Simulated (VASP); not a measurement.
# ScCo (P4/mmm) in VASP: single point with r2SCAN

Aim: the single point of ScCo with r2SCAN.

Everything below comes from runs of VASP 6.6.1. Logs are shortened: lines on timing, memory, paths and dates and some standing lists are left out, and cuts for length are marked.

### 1 The cell of the first run

Symmetry: P4/mmm, No. 123, tetragonal system. Conventional cell: a = 3.119 Å, b = 3.119 Å, c = 3.189 Å, α = 90.00°, β = 90.00°, γ = 90.00°. Sc (site symmetry 4/mmm) has 8 Co at 2.72 Å and 6 Sc at 3.12 to 3.19 Å within 3.6 Å. Within 3.6 Å of Co (site symmetry 4/mmm) lie 8 Sc at 2.72 Å and 6 Co at 3.12 to 3.19 Å.

### 2 Single point, r2SCAN, collinear spin, ferrimagnetic start (z stretched by +1.5 % at fixed volume)

The input, POSCAR:

```
ScCo
1.0
    3.1189596715      0.0000000000      0.0000000000
    0.0000000000      3.1189596715      0.0000000000
    0.0000000000      0.0000000000      3.1893987720
Sc Co
1 1
Direct
    0.5000000000      0.5000000000      0.5000000000
    0.0000000000      0.0000000000      0.0000000000
```

The input, INCAR.step1:

```
  ALGO = Normal
  EDIFF = 1E-4
  ENCUT = 520
  GGA = PE
  ISMEAR = -1
  ISPIN = 2
  LASPH = T
  LCHARG = F
  LMAXMIX = 4
  LREAL = F
  LWAVE = T
  MAGMOM = -1 2
  NBANDS = 21
  NELM = 150
  PREC = Accurate
  SIGMA = 0.05
```

The input, INCAR.step2:

```
  ALGO = Normal
  EDIFF = 1E-6
  ENCUT = 520
  ISIF = 2
  ISMEAR = -1
  ISPIN = 2
  ISTART = 1
  LASPH = T
  LCHARG = F
  LMAXMIX = 4
  LMIXTAU = T
  LORBIT = 11
  LREAL = F
  LWAVE = F
  MAGMOM = -1 2
  METAGGA = R2SCAN
  NBANDS = 21
  NELM = 150
  PREC = Accurate
  SIGMA = 0.05
```

The input, KPOINTS:

```
k-points
0
Gamma
  10 10 10
```

Potentials or basis: VASP PAW PBE potentials, release 64 (Sc_sv, Co).

Run with:

```sh
$ cat potpaw_PBE.64/Sc_sv/POTCAR potpaw_PBE.64/Co/POTCAR > POTCAR
$ cp INCAR.step1 INCAR
$ mpirun -np 1 vasp_std > vasp.out
$ cp INCAR.step2 INCAR
$ mpirun -np 1 vasp_std > vasp.out
```

OUTCAR:

```text
EDIFF = 1E-6
   ENCUT = 520
   ISIF = 2
   ISMEAR = -1
   ISPIN = 2
   ISTART = 1
   LASPH = T
   LORBIT = 11
   LREAL = F
   METAGGA = R2SCAN
   NELM = 150
   PREC = Accurate

 ion  position               nearest neighbor table
   1  0.500  0.500  0.500-   2 2.72   2 2.72   2 2.72   2 2.72   2 2.72   2 2.72   2 2.72   2 2.72

   2  0.000  0.000  0.000-   1 2.72   1 2.72   1 2.72   1 2.72   1 2.72   1 2.72   1 2.72   1 2.72

  LATTYP: Found a simple tetragonal cell.
 ALAT       =     3.1189596715
 C/A-ratio  =     1.0225841652

  Lattice vectors:

 A1 = (   3.1189596715,   0.0000000000,   0.0000000000)
 A2 = (   0.0000000000,   3.1189596715,   0.0000000000)
 A3 = (   0.0000000000,   0.0000000000,   3.1893987720)

Analysis of symmetry for initial positions (statically):
=====================================================================
 Subroutine PRICEL returns:
 Original cell was already a primitive cell.

 Routine SETGRP: Setting up the symmetry group for a
 simple tetragonal supercell.

 Subroutine GETGRP returns: Found 16 space group operations
 (whereof 16 operations were pure point group operations)
 out of a pool of 16 trial point group operations.

The static configuration has the point symmetry D_4h.

Analysis of symmetry for dynamics (positions and initial velocities):
=====================================================================
 Subroutine PRICEL returns:
 Original cell was already a primitive cell.

 Routine SETGRP: Setting up the symmetry group for a
 simple tetragonal supercell.

 Subroutine GETGRP returns: Found 16 space group operations
 (whereof 16 operations were pure point group operations)
 out of a pool of 16 trial point group operations.

The dynamic configuration has the point symmetry D_4h.

Analysis of structural, dynamic, and magnetic symmetry:
=====================================================================
 Subroutine PRICEL returns:
 Original cell was already a primitive cell.

 Routine SETGRP: Setting up the symmetry group for a
 simple tetragonal supercell.

 Subroutine GETGRP returns: Found 16 space group operations
 (whereof 16 operations were pure point group operations)
 out of a pool of 16 trial point group operations.

The overall configuration has the point symmetry D_4h.

 Subroutine INISYM returns: Found 16 space group operations
 (whereof 16 operations are pure point group operations),
 and found     1 'primitive' translations

----------------------------------------------------------------------------------------

                                     Primitive cell

  volume of cell :      31.0262

  direct lattice vectors                    reciprocal lattice vectors
     3.118959671  0.000000000  0.000000000     0.320619728  0.000000000  0.000000000
     0.000000000  3.118959671  0.000000000     0.000000000  0.320619728  0.000000000
     0.000000000  0.000000000  3.189398772     0.000000000  0.000000000  0.313538717

  length of vectors
     3.118959671  3.118959671  3.189398772     0.320619728  0.320619728  0.313538717

  position of ions in fractional coordinates (direct lattice)
     0.500000000  0.500000000  0.500000000
     0.000000000  0.000000000  0.000000000

  ion indices of the primitive-cell ions
   primitive index   ion index
                 1           1
                 2           2

----------------------------------------------------------------------------------------

 KPOINTS: k-points

Automatic generation of k-mesh.
 Grid dimensions read from file:
 generate k-points for:   10   10   10

 Generating k-lattice:

  Cartesian coordinates                     Fractional coordinates (reciprocal lattice)
     0.032061973  0.000000000  0.000000000     0.100000000  0.000000000  0.000000000
     0.000000000  0.032061973  0.000000000     0.000000000  0.100000000  0.000000000
     0.000000000  0.000000000  0.031353872     0.000000000  0.000000000  0.100000000

  Length of vectors
     0.032061973  0.032061973  0.031353872

  Shift w.r.t. Gamma in fractional coordinates (k-lattice)
     0.000000000  0.000000000  0.000000000

 Subroutine IBZKPT returns following result:
 ===========================================

 Found    126 irreducible k-points:

 Following reciprocal coordinates:
            Coordinates               Weight
  0.000000  0.000000  0.000000      1.000000
  0.100000  0.000000  0.000000      4.000000
  0.200000  0.000000  0.000000      4.000000
  0.300000  0.000000  0.000000      4.000000
  0.400000  0.000000  0.000000      4.000000
  0.500000  0.000000  0.000000      2.000000
[... 16 lines left out ...]
  0.100000  0.000000  0.100000      8.000000
  0.200000  0.000000  0.100000      8.000000
 [... further k-points ...]
   k-points           NKPTS =    126   k-points in BZ     NKDIM =    126   number of bands    NBANDS=     21
   number of dos      NEDOS =    301   number of ions     NIONS =      2
   total plane-waves  NPLWV =  13824
   dimension x,y,z NGX =    24 NGY =   24 NGZ =   24
   dimension x,y,z NGXF=    48 NGYF=   48 NGZF=   48
   ions per type =               1   1
   NGX,Y,Z   is equivalent  to a cutoff of  12.79, 12.79, 12.51 a.u.
   NGXF,Y,Z  is equivalent  to a cutoff of  25.58, 25.58, 25.02 a.u.
 SYSTEM =  unknown system
   PREC   = accura    normal or accurate (medium, high low for compatibility)
   ISTART =      1    job   : 0-new  1-cont  2-samecut
   ICHARG =      0    charge: 1-file 2-atom 10-const
   ISPIN  =      2    spin polarized calculation?
   LNONCOLLINEAR =      F non collinear calculations
   LSORBIT =      F    spin-orbit coupling
   LASPH  =      T    aspherical Exc in radial PAW
   ENCUT  =  520.0 eV  38.22 Ry    6.18 a.u.   5.80  5.80  5.93*2*pi/ulx,y,z
   NELM   =    150;   NELMIN=  2; NELMDL=  0     # of ELM steps
   EDIFF  = 0.1E-05   stopping-criterion for ELM
   LREAL  =      F    real-space projection
   EDIFFG = 0.1E-04   stopping-criterion for IOM
   NSW    =      0    number of steps for IOM
   IBRION =     -1    ionic relax: 0-MD 1-quasi-New 2-CG
   NFREE  =      0    steps in history (QN), initial steepest desc. (CG)
   ISIF   =      2    stress and relaxation
   ISYM   =      2    0-nonsym 1-usesym 2-fastsym
   POTIM  = 0.5000    time-step for ionic-motion
   TEBEG  =    0.0;   TEEND  =   0.0 temperature during run
   PSTRESS=    0.0 pullay stress
   NELECT =      20.0000    total number of electrons
   NUPDOWN=      -1.0000    fix difference up-down
   EMIN   =  10.00;   EMAX   =-10.00  energy-range for DOS
   EFERMI =   0.00;   METHOD = LEGACY
   ISMEAR =    -1;   SIGMA  =   0.05  broadening in eV -4-tet -1-fermi 0-gaus
   EFERMI_NEDOS =   21; number of points for ismear=-14 and -15
   IALGO  =     38    algorithm
   IMIX   =      4    mixing-type and parameters
     AMIX     =   0.40;   BMIX     =  1.00
     AMIX_MAG =   1.60;   BMIX_MAG =  1.00
  volume/ion in A,a.u.               =      15.51       104.69
  Fermi-wavevector in a.u.,A,eV,Ry     =   1.414193  2.672437 27.210865  1.999942
  Thomas-Fermi vector in A             =   2.535761
   LORBIT       =     11    0 simple, 1 ext, 2 COOP (PROOUT), +10 PAW based schemes
   METAGGA = R2SCAN    functional components
   LHFCALC =     F    Hartree Fock is set to
   AEXX    =    0.0000 exact exchange contribution
   IVDW    =     0    specifies the selected vdW correction
   LEPSILON=     F    determine dielectric tensor
   LRPA    =     F    only Hartree local field effects (RPA)
 spin polarized calculation
  energy-cutoff  :      520.00
  volume of cell :       31.03
 maximum number of plane-waves:       868
 NGX is ok and might be reduce to    24
   NGX = 11   NGY = 11   NGZ = 11

 number of electron      19.9999996 magnetization       0.2452470

 Free energy of the ion-electron system (eV)
  ---------------------------------------------------
  ext. energy  EPLUGINS =         0.00000000
  ---------------------------------------------------
  free energy    TOTEN  =       -25.21163512 eV

  energy without entropy =      -25.20624019  energy(sigma->0) =      -25.20893765

 E-fermi :   6.3393     XC(G=0): -12.5717

 val. band max:        6.3313920151   @ k =   0.3000   0.3000   0.5000
 cond. band min:       6.3437890309   @ k =   0.4000   0.3000   0.5000
 fundamental gap:      0.0123970158
 Fermi energy:         6.3393456662

 spin component 1

 k-point     1 :       0.0000    0.0000    0.0000
  band No.  band energies     occupation
      1     -44.1053      1.00000
      2     -21.6558      1.00000
      3     -21.6382      1.00000
      4     -21.6382      1.00000
      5       0.0428      1.00000
      6       3.1179      1.00000
[... 13 lines left out ...]
     20      22.2913      0.00000
     21      25.0202      0.00000
[... 529 lines left out ...]
 k-point    24 :       0.2000    0.0000    0.1000
  band No.  band energies     occupation
      1     -44.0899      1.00000
      2     -21.7605      1.00000
      3     -21.6734      1.00000
      4     -21.6261      1.00000
      5       0.9457      1.00000
      6       3.3775      1.00000
[... 13 lines left out ...]
     20      23.4551      0.00000
     21      25.5907      0.00000

 [... further k-points ...]

 spin component 2

 k-point     1 :       0.0000    0.0000    0.0000
  band No.  band energies     occupation
      1     -44.5223      1.00000
      2     -22.0674      1.00000
      3     -22.0481      1.00000
      4     -22.0481      1.00000
      5      -0.8662      1.00000
      6       4.2601      1.00000
[... 13 lines left out ...]
     20      22.1519      0.00000
     21      25.1879      0.00000
[... 529 lines left out ...]
 k-point    24 :       0.2000    0.0000    0.1000
  band No.  band energies     occupation
      1     -44.5053      1.00000
      2     -22.1827      1.00000
      3     -22.0868      1.00000
      4     -22.0347      1.00000
      5       0.0704      1.00000
      6       4.6051      1.00000
[... 13 lines left out ...]
     20      23.2678      0.00000
     21      25.0602      0.00000

 [... further k-points ...]

------------------------ aborting loop because EDIFF is reached ----------------------------------------

  FORCE on cell =-STRESS in cart. coord.  units (eV):
  Direction    XX          YY          ZZ          XY          YZ          ZX
  --------------------------------------------------------------------------------------
  -------------------------------------------------------------------------------------
  Total        0.2273168      0.2273168     -0.4590797      0.0000000      0.0000000      0.0000000
  in kB       11.7385299     11.7385299    -23.7066566      0.0000000      0.0000000      0.0000000
  external PRESSURE =      -0.0765323 kB  Pullay stress =       0.0000000 kB

 VOLUME and BASIS-vectors are now :
 -----------------------------------------------------------------------------
  energy-cutoff  :      520.00
  volume of cell :       31.03
      direct lattice vectors                 reciprocal lattice vectors
     3.118959671  0.000000000  0.000000000     0.320619728  0.000000000  0.000000000
     0.000000000  3.118959671  0.000000000     0.000000000  0.320619728  0.000000000
     0.000000000  0.000000000  3.189398772     0.000000000  0.000000000  0.313538717

 POSITION                                       TOTAL-FORCE (eV/Angst)
 -----------------------------------------------------------------------------------
      1.55948      1.55948      1.59470         0.000000      0.000000      0.000000
      0.00000      0.00000      0.00000         0.000000      0.000000      0.000000
 -----------------------------------------------------------------------------------
    total drift:                                0.000000      0.000000     -0.000000

  FREE ENERGIE OF THE ION-ELECTRON SYSTEM (eV)
  ---------------------------------------------------
  free  energy   TOTEN  =       -25.2116351182 eV

  energy  without entropy=      -25.2062401880  energy(sigma->0) =      -25.20893765

 total charge

# of ion       s       p       d       tot
------------------------------------------
    1        2.262   6.186   1.096   9.544
    2        0.535   0.348   7.332   8.215
--------------------------------------------------
tot          2.797   6.534   8.428  17.759

 magnetization (x)

# of ion       s       p       d       tot
------------------------------------------
    1       -0.030  -0.065  -0.382  -0.477
    2        0.034  -0.117   1.176   1.093
--------------------------------------------------
tot          0.004  -0.182   0.794   0.617
```

It took 2.8 min on 1 thread of Intel Xeon 6975P-C (Granite Rapids), shared host; peak memory 0.25 GiB.

What came out:

* Free energy: -25.2116 eV
* Pressure: 0.0 GPa
* Net moment: 0.25 μB per cell
* Site moments: Sc -0.48; Co +1.09 μB
* Valence electrons inside the program's atomic spheres: Sc 9.54; Co 8.21

Stress tensor (GPa, compression positive):
```
 1.17  0.00  0.00
 0.00  1.17  0.00
 0.00  0.00 -2.37
```

Caveat: the PAW data sets were made with another functional, which shifts forces and pressure a little.
